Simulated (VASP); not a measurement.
# EuZn2P2: what each functional gives, and what it costs, part 3 of 9

Wanted: bands and gap of EuZn2P2 from one functional after another. The start is a computed cell from the Materials Project.

VASP 6.6.1, plane waves and PAW; the level of theory is named at each step.

So far, gap on the k-mesh (eV): step 2 (magnetic order: ferromagnetic) 0.0910.

## Step 4: Magnetic order: antiferromagnetic, q = (1/2, 1/2, 1/2)

Level of this step: PBEsol, DFT+U (Eu f 6 eV), spin-polarised from an antiferromagnetic start; plane waves and PAW (Eu, Zn, P) (VASP).

Next, a pattern with opposite moments, which needs a doubled cell; q is given in the reciprocal vectors of the primitive cell.

The input, INCAR:

```
SYSTEM = EuZn2P2
PREC = Accurate
ENCUT = 450
EDIFF = 1E-06
NELM = 150
ISMEAR = -1
SIGMA = 0.05
LREAL = .FALSE.
ALGO = Normal
GGA = PS
NBANDS = 68
ISPIN = 2
MAGMOM = 7 -7 0 0 0 0 0 0 0 0
LDAU = .TRUE.
LDAUTYPE = 2
LDAUL = 3 -1 -1
LDAUU = 6 0 0
LDAUJ = 0 0 0
LDAUPRINT = 1
LASPH = .TRUE.
LMAXMIX = 6
AMIX = 0.2
BMIX = 1E-04
AMIX_MAG = 0.8
BMIX_MAG = 1E-04
LORBIT = 11
LWAVE = .FALSE.
LCHARG = .FALSE.
KPAR = 8
ISIF = 2
```

The input, POSCAR:

```
EuZn2P2
1.0
    8.1283762370      0.0000000000      0.0000000000
    2.0320940592      3.5196901564      0.0000000000
    4.0641881185      0.0000000000      6.9107270400
Eu Zn P
2 4 4
Direct
    0.0000000000      0.0000000000      0.0000000000
    0.5000000000      0.0000000000      0.0000000000
    0.9836959550      0.3333333300      0.3659414300
    0.4836959550      0.3333333300      0.3659414300
    0.5163040450      0.6666666700      0.6340585700
    0.0163040450      0.6666666700      0.6340585700
    0.8017835800      0.3333333300      0.7297661800
    0.3017835800      0.3333333300      0.7297661800
    0.6982164200      0.6666666700      0.2702338200
    0.1982164200      0.6666666700      0.2702338200
```

The input, KPOINTS:

```
Automatic mesh
0
Gamma
6 6 6
0 0 0
```

PAW data sets: Eu, Zn and P (PBE family, release 64).

Started as:

```console
$ mpirun -np 8 vasp_std
```

Output:

```text
[... set-up lines as in an earlier step ...]
 entering main loop
       N       E                     dE             d eps       ncg     rms          rms(c)
DAV:   1     0.818123806891E+03    0.81812E+03   -0.36470E+04 27688   0.482E+03
DAV:   2     0.180722373707E+03   -0.63740E+03   -0.56326E+03 23620   0.610E+02
DAV:   3    -0.185506244236E+02   -0.19927E+03   -0.19011E+03 22860   0.242E+02
DAV:   4    -0.448887208980E+02   -0.26338E+02   -0.25969E+02 30192   0.905E+01
DAV:   5    -0.490663807576E+02   -0.41777E+01   -0.41628E+01 36244   0.316E+01    0.814E+01
DAV:   6    -0.582936625072E+02   -0.92273E+01   -0.14153E+01 32968   0.473E+01    0.395E+01
DAV:   7    -0.586280435094E+02   -0.33438E+00   -0.54868E+00 35856   0.274E+01    0.223E+01
DAV:   8    -0.585221463486E+02    0.10590E+00   -0.95629E-01 35480   0.109E+01    0.153E+01
DAV:   9    -0.584733677213E+02    0.48779E-01   -0.34102E-01 34248   0.103E+01    0.911E+00
DAV:  10    -0.584983174727E+02   -0.24950E-01   -0.27170E-01 32752   0.386E+00    0.506E+00
DAV:  11    -0.584923401111E+02    0.59774E-02   -0.60319E-02 36432   0.237E+00    0.479E+00
DAV:  12    -0.584948504677E+02   -0.25104E-02   -0.31601E-02 31344   0.610E-01    0.309E+00
DAV:  13    -0.584932184860E+02    0.16320E-02   -0.11411E-02 35424   0.916E-01    0.346E+00
DAV:  14    -0.584930506921E+02    0.16779E-03   -0.60914E-03 31244   0.375E-01    0.247E+00
DAV:  15    -0.584931931750E+02   -0.14248E-03   -0.16306E-03 34808   0.272E-01    0.991E-01
DAV:  16    -0.584932433569E+02   -0.50182E-04   -0.53706E-04 30532   0.106E-01    0.390E-01
DAV:  17    -0.584932464942E+02   -0.31372E-05   -0.24531E-04 34508   0.117E-01    0.120E-01
DAV:  18    -0.584932507365E+02   -0.42423E-05   -0.90951E-05 29648   0.495E-02    0.783E-02
DAV:  19    -0.584932536605E+02   -0.29240E-05   -0.33974E-05 32248   0.408E-02    0.352E-02
DAV:  20    -0.584932549035E+02   -0.12430E-05   -0.11453E-05 25060   0.200E-02    0.208E-02
DAV:  21    -0.584932545215E+02    0.38202E-06   -0.25757E-06 17544   0.202E-02
   1 F= -.58493255E+02 E0= -.58492977E+02  d E =-.554404E-03  mag=     0.0000
```

The job ended after 4.9 min (8 MPI ranks of AMD EPYC 9R45, shared host; peak memory 9.1 GiB).

OUTCAR, selected parts (step 4):

```text
  LATTYP: Found a body centered orthorhombic cell.
 ALAT       =     4.0641881185
 B/A-ratio  =     1.7320508076
 C/A-ratio  =     3.4007909272

 Subroutine GETGRP returns: Found  4 space group operations
 (whereof  4 operations were pure point group operations)

The static configuration has the point symmetry C_2h.

 Found     68 irreducible k-points:

   k-points           NKPTS =     68   k-points in BZ     NKDIM =     68   number of bands    NBANDS=     68

   dimension x,y,z NGX =    56 NGY =   28 NGZ =   56
   dimension x,y,z NGXF=   112 NGYF=   56 NGZF=  112

   ENCUT  =  450.0 eV  33.07 Ry    5.75 a.u.  14.06  7.03 13.87*2*pi/ulx,y,z

   NELECT =     102.0000    total number of electrons

atom =   1  type =  1  l = 3

 onsite density matrix

spin component  1

  0.9689  0.0002 -0.0000 -0.0004  0.0000 -0.0001  0.0000
  0.0002  0.9719  0.0002  0.0002  0.0036  0.0000  0.0001
 -0.0000  0.0002  0.9694 -0.0000 -0.0003  0.0038 -0.0003
 -0.0004  0.0002 -0.0000  0.9748  0.0000 -0.0001  0.0000
  0.0000  0.0036 -0.0003  0.0000  0.9698  0.0002 -0.0002
 -0.0001  0.0000  0.0038 -0.0001  0.0002  0.9719  0.0003
  0.0000  0.0001 -0.0003  0.0000 -0.0002  0.0003  0.9743

spin component  2

  0.0013 -0.0000  0.0000  0.0010 -0.0000  0.0000 -0.0000
 -0.0000  0.0026 -0.0000 -0.0000 -0.0004 -0.0000 -0.0000
  0.0000 -0.0000  0.0013  0.0000  0.0000 -0.0004 -0.0000
  0.0010 -0.0000  0.0000  0.0012 -0.0000  0.0000 -0.0000
 -0.0000 -0.0004  0.0000 -0.0000  0.0013 -0.0000 -0.0000
  0.0000 -0.0000 -0.0004  0.0000 -0.0000  0.0026 -0.0000
 -0.0000 -0.0000 -0.0000 -0.0000 -0.0000 -0.0000  0.0008

 occupancies and eigenvectors

  o =  0.0002  v =  0.0000  0.0000  0.0000  0.0000  0.0000  0.0000  0.0000 -0.6769  0.0010 -0.0033  0.7360  0.0057 -0.0006  0.0000      0.0000  0.0000  0.0000  0.0000  0.0000  0.0000  0.0000  0.0000  0.0000  0.0000  0.0000  0.0000  0.0000  0.0000
  o =  0.0007  v =  0.0000  0.0000  0.0000  0.0000  0.0000  0.0000  0.0000  0.0000  0.0074  0.0397 -0.0000  0.0229  0.0128  0.9988      0.0000  0.0000  0.0000  0.0000  0.0000  0.0000  0.0000  0.0000  0.0000  0.0000  0.0000  0.0000  0.0000  0.0000
  o =  0.0012  v =  0.0000  0.0000  0.0000  0.0000  0.0000  0.0000  0.0000 -0.0000 -0.1478 -0.8263  0.0000 -0.4771 -0.2559  0.0481      0.0000  0.0000  0.0000  0.0000  0.0000  0.0000  0.0000  0.0000  0.0000  0.0000  0.0000  0.0000  0.0000  0.0000
  o =  0.0012  v =  0.0000  0.0000  0.0000  0.0000  0.0000  0.0000  0.0000 -0.0181 -0.2381  0.4806 -0.0075 -0.8325  0.1375 -0.0000      0.0000  0.0000  0.0000  0.0000  0.0000  0.0000  0.0000  0.0000  0.0000  0.0000  0.0000  0.0000  0.0000  0.0000
  o =  0.0022  v =  0.0000  0.0000  0.0000  0.0000  0.0000  0.0000  0.0000 -0.7337 -0.0584 -0.0192 -0.6750  0.0332  0.0337  0.0000      0.0000  0.0000  0.0000  0.0000  0.0000  0.0000  0.0000  0.0000  0.0000  0.0000  0.0000  0.0000  0.0000  0.0000
  o =  0.0028  v =  0.0000  0.0000  0.0000  0.0000  0.0000  0.0000  0.0000 -0.0559  0.8306  0.1365 -0.0505 -0.2363 -0.4795 -0.0000      0.0000  0.0000  0.0000  0.0000  0.0000  0.0000  0.0000  0.0000  0.0000  0.0000  0.0000  0.0000  0.0000  0.0000
  o =  0.0028  v =  0.0000  0.0000  0.0000  0.0000  0.0000  0.0000  0.0000 -0.0000 -0.4776  0.2563 -0.0000  0.1479 -0.8272  0.0006      0.0000  0.0000  0.0000  0.0000  0.0000  0.0000  0.0000  0.0000  0.0000  0.0000  0.0000  0.0000  0.0000  0.0000
  o =  0.9664  v = -0.0000 -0.2912  0.7023  0.0000  0.4055 -0.5043  0.0571  0.0000  0.0000  0.0000  0.0000  0.0000  0.0000  0.0000      0.0000  0.0000  0.0000  0.0000  0.0000  0.0000  0.0000  0.0000  0.0000  0.0000  0.0000  0.0000  0.0000  0.0000
  o =  0.9672  v =  0.0832 -0.5262 -0.3948  0.0185  0.6839  0.3038 -0.0000  0.0000  0.0000  0.0000  0.0000  0.0000  0.0000  0.0000      0.0000  0.0000  0.0000  0.0000  0.0000  0.0000  0.0000  0.0000  0.0000  0.0000  0.0000  0.0000  0.0000  0.0000
  o =  0.9689  v =  0.9935  0.0170  0.0456  0.0650 -0.0789 -0.0098  0.0000  0.0000  0.0000  0.0000  0.0000  0.0000  0.0000  0.0000      0.0000  0.0000  0.0000  0.0000  0.0000  0.0000  0.0000  0.0000  0.0000  0.0000  0.0000  0.0000  0.0000  0.0000
  o =  0.9743  v = -0.0000 -0.0156 -0.0801  0.0000 -0.0462 -0.0270  0.9952  0.0000  0.0000  0.0000  0.0000  0.0000  0.0000  0.0000      0.0000  0.0000  0.0000  0.0000  0.0000  0.0000  0.0000  0.0000  0.0000  0.0000  0.0000  0.0000  0.0000  0.0000
  o =  0.9745  v =  0.0592  0.6479 -0.2885 -0.3224  0.4996 -0.3741  0.0000  0.0000  0.0000  0.0000  0.0000  0.0000  0.0000  0.0000      0.0000  0.0000  0.0000  0.0000  0.0000  0.0000  0.0000  0.0000  0.0000  0.0000  0.0000  0.0000  0.0000  0.0000
  o =  0.9748  v = -0.0000 -0.4062 -0.5004  0.0000 -0.2889 -0.7035 -0.0791  0.0000  0.0000  0.0000  0.0000  0.0000  0.0000  0.0000      0.0000  0.0000  0.0000  0.0000  0.0000  0.0000  0.0000  0.0000  0.0000  0.0000  0.0000  0.0000  0.0000  0.0000
  o =  0.9749  v =  0.0498 -0.2303  0.0939 -0.9442 -0.1626  0.1330 -0.0000  0.0000  0.0000  0.0000  0.0000  0.0000  0.0000  0.0000      0.0000  0.0000  0.0000  0.0000  0.0000  0.0000  0.0000  0.0000  0.0000  0.0000  0.0000  0.0000  0.0000  0.0000

atom =   2  type =  1  l = 3

 onsite density matrix

spin component  1

spin component  2

 occupancies and eigenvectors

[...]
o =  0.9743  v =  0.0000  0.0000  0.0000  0.0000  0.0000  0.0000  0.0000 -0.0000 -0.0156 -0.0801  0.0000 -0.0462 -0.0270  0.9952      0.0000  0.0000  0.0000  0.0000  0.0000  0.0000  0.0000  0.0000  0.0000  0.0000  0.0000  0.0000  0.0000  0.0000
  o =  0.9745  v =  0.0000  0.0000  0.0000  0.0000  0.0000  0.0000  0.0000  0.0592  0.6479 -0.2885 -0.3224  0.4996 -0.3741  0.0000      0.0000  0.0000  0.0000  0.0000  0.0000  0.0000  0.0000  0.0000  0.0000  0.0000  0.0000  0.0000  0.0000  0.0000
  o =  0.9748  v =  0.0000  0.0000  0.0000  0.0000  0.0000  0.0000  0.0000 -0.0000 -0.4062 -0.5004  0.0000 -0.2889 -0.7035 -0.0791      0.0000  0.0000  0.0000  0.0000  0.0000  0.0000  0.0000  0.0000  0.0000  0.0000  0.0000  0.0000  0.0000  0.0000
  o =  0.9749  v =  0.0000  0.0000  0.0000  0.0000  0.0000  0.0000  0.0000  0.0498 -0.2303  0.0939 -0.9442 -0.1626  0.1330 -0.0000      0.0000  0.0000  0.0000  0.0000  0.0000  0.0000  0.0000  0.0000  0.0000  0.0000  0.0000  0.0000  0.0000  0.0000

 E-fermi :   4.2007

 spin component 1
 k-point     1 :       0.0000    0.0000    0.0000
  band No.  band energies     occupation
    ...
     47       3.2794      1.00000
     48       3.2859      1.00000
     49       4.0173      0.97510
     50       4.0275      0.96963
     51       4.0372      0.96340
     52       4.5578      0.00079
     53       4.7485      0.00002
     54       5.3229      0.00000
     55       5.5910      0.00000
     56       5.8450      0.00000
    ...

 k-point     2 :       0.1667    0.0000    0.0000
  band No.  band energies     occupation
    ...
     47       3.1091      1.00000
     48       3.2667      1.00000
     49       3.5312      1.00000
     50       3.7344      0.99991
     51       3.7491      0.99988
     52       4.6963      0.00005
     53       5.0700      0.00000
     54       5.6997      0.00000
     55       5.9467      0.00000
     56       6.3199      0.00000
    ...

 k-point     3 :       0.1667    0.0000    0.1667
  band No.  band energies     occupation
    ...
     47       3.2182      1.00000
     48       3.2771      1.00000
     49       3.4126      1.00000
     50       3.8890      0.99804
     51       3.9145      0.99674
     52       4.6379      0.00016
     53       5.1289      0.00000
     54       5.6284      0.00000
     55       5.6790      0.00000
     56       6.0897      0.00000
    ...

 k-point     4 :       0.3333    0.0000    0.0000
  band No.  band energies     occupation
    ...
     47       3.0615      1.00000
     48       3.2016      1.00000
     49       3.2179      1.00000
     50       3.3292      1.00000
     51       3.3362      1.00000
     52       4.7977      0.00001
     53       5.2579      0.00000
     54       6.0570      0.00000
     55       6.4868      0.00000
     56       6.7217      0.00000
    ...

  Total       -1.9986120     -1.9690978     -1.4527834      0.0255601     -0.0014112      0.0024443
  in kB      -16.1959754    -15.9568035    -11.7727923      0.2071289     -0.0114355      0.0198074
  external PRESSURE =     -14.6418571 kB  Pullay stress =       0.0000000 kB

  energy-cutoff  :      450.00
  volume of cell :      197.71
      direct lattice vectors                 reciprocal lattice vectors
     8.128376237  0.000000000  0.000000000     0.123025801 -0.071028980 -0.072351288
     2.032094059  3.519690156  0.000000000     0.000000000  0.284115918  0.000000000
     4.064188118  0.000000000  6.910727040     0.000000000  0.000000000  0.144702575

 POSITION                                       TOTAL-FORCE (eV/Angst)
 -----------------------------------------------------------------------------------
      0.00000      0.00000      0.00000         0.000000     -0.000000      0.000000
      4.06419      0.00000      0.00000         0.000000     -0.000000     -0.000000
     10.16047      1.17323      2.52892        -0.000726      0.000419      0.051759
      6.09628      1.17323      2.52892        -0.000726      0.000419      0.051759
      8.12838      2.34646      4.38181         0.000726     -0.000419     -0.051759
      4.06419      2.34646      4.38181         0.000726     -0.000419     -0.051759
     10.16047      1.17323      5.04321        -0.001412      0.000815     -0.001497
      6.09628      1.17323      5.04321        -0.001412      0.000815     -0.001497
      8.12838      2.34646      1.86751         0.001412     -0.000815      0.001497
      4.06419      2.34646      1.86751         0.001412     -0.000815      0.001497
 -----------------------------------------------------------------------------------
    total drift:                                0.000000      0.000000     -0.000000

  FREE ENERGIE OF THE ION-ELECTRON SYSTEM (eV)
  ---------------------------------------------------
  free  energy   TOTEN  =       -58.4932545215 eV

  energy  without entropy=      -58.4927001179  energy(sigma->0) =      -58.49297732

 total charge
# of ion       s       p       d       f       tot
--------------------------------------------------
    1        2.030   5.746   0.314   6.804  14.894
    2        2.030   5.746   0.314   6.804  14.894
    3        0.549   0.491   9.758   0.000  10.798
    4        0.549   0.491   9.758   0.000  10.798
    5        0.549   0.491   9.758   0.000  10.798
    6        0.549   0.491   9.758   0.000  10.798
    7        1.015   1.504   0.000   0.000   2.520
    8        1.015   1.504   0.000   0.000   2.520
    9        1.015   1.504   0.000   0.000   2.520
   10        1.015   1.504   0.000   0.000   2.520
--------------------------------------------------
tot         10.318  19.471  39.660  13.607  83.056

 magnetization (x)
# of ion       s       p       d       f       tot
--------------------------------------------------
    1       -0.011  -0.102   0.051   6.782   6.721
    2        0.011   0.102  -0.051  -6.782  -6.721
    3        0.000   0.003   0.000   0.000   0.003
    4       -0.000  -0.003  -0.000   0.000  -0.003
    5       -0.000  -0.003  -0.000   0.000  -0.003
    6        0.000   0.003   0.000   0.000   0.003
    7        0.002   0.008   0.000   0.000   0.010
    8       -0.002  -0.008   0.000   0.000  -0.010
    9       -0.002  -0.008   0.000   0.000  -0.010
   10        0.002   0.008   0.000   0.000   0.010
--------------------------------------------------
tot          0.000   0.000   0.000   0.000   0.000

[... 6 further parts left out ...]
```

This step gave:

| Item | Value |
| --- | --- |
| irreducible k-points | 68 |
| symmetry operations | 4 |
| free energy (TOTEN) | -58.4933 eV |
| energy at zero smearing | -58.4930 eV |
| Fermi energy | 4.201 eV |
| pressure | -1.464 GPa |
| conduction bottom at k | 0, 0, 0.5 |
| gap on the k-mesh | 0.3508 eV |
| least direct gap on the k-mesh | 0.5206 eV |

Force by atom:

```csv
atom,x (eV/Å),y (eV/Å),z (eV/Å),size
Eu1,0.0000,0.0000,0.0000,0.0000
Eu2,0.0000,0.0000,0.0000,0.0000
Zn3,-0.0007,0.0004,0.0518,0.0518
Zn4,-0.0007,0.0004,0.0518,0.0518
Zn5,0.0007,-0.0004,-0.0518,0.0518
Zn6,0.0007,-0.0004,-0.0518,0.0518
P7,-0.0014,0.0008,-0.0015,0.0022
P8,-0.0014,0.0008,-0.0015,0.0022
P9,0.0014,-0.0008,0.0015,0.0022
P10,0.0014,-0.0008,0.0015,0.0022
```

The energy lies -1.1 meV an atom from the first pattern. The run ends antiferromagnetic with a largest moment of 6.72 μB, and the mesh shows a gap of 0.35 eV.

(Continued in part 4 of 9.)

[Lines on the potential files, build, host, timing and source positions are cut from VASP's logs without a mark.]

[Logs are printed without paths, hosts, clocks, repeated set-up lines and the standing remarks that a program may print on its own settings, such as how far it seeks lower states.]

[Hosts, paths, dates, database ids (printed as entryN), source tags and the programs' standing remarks are cut or masked in the printed files.]

[A measured line is paired with the nearest computed mode of its activity, which favours agreement.]

[In band tables of VASP the shares of atoms and orbitals are scaled to a sum of 1 inside the atoms' spheres.]
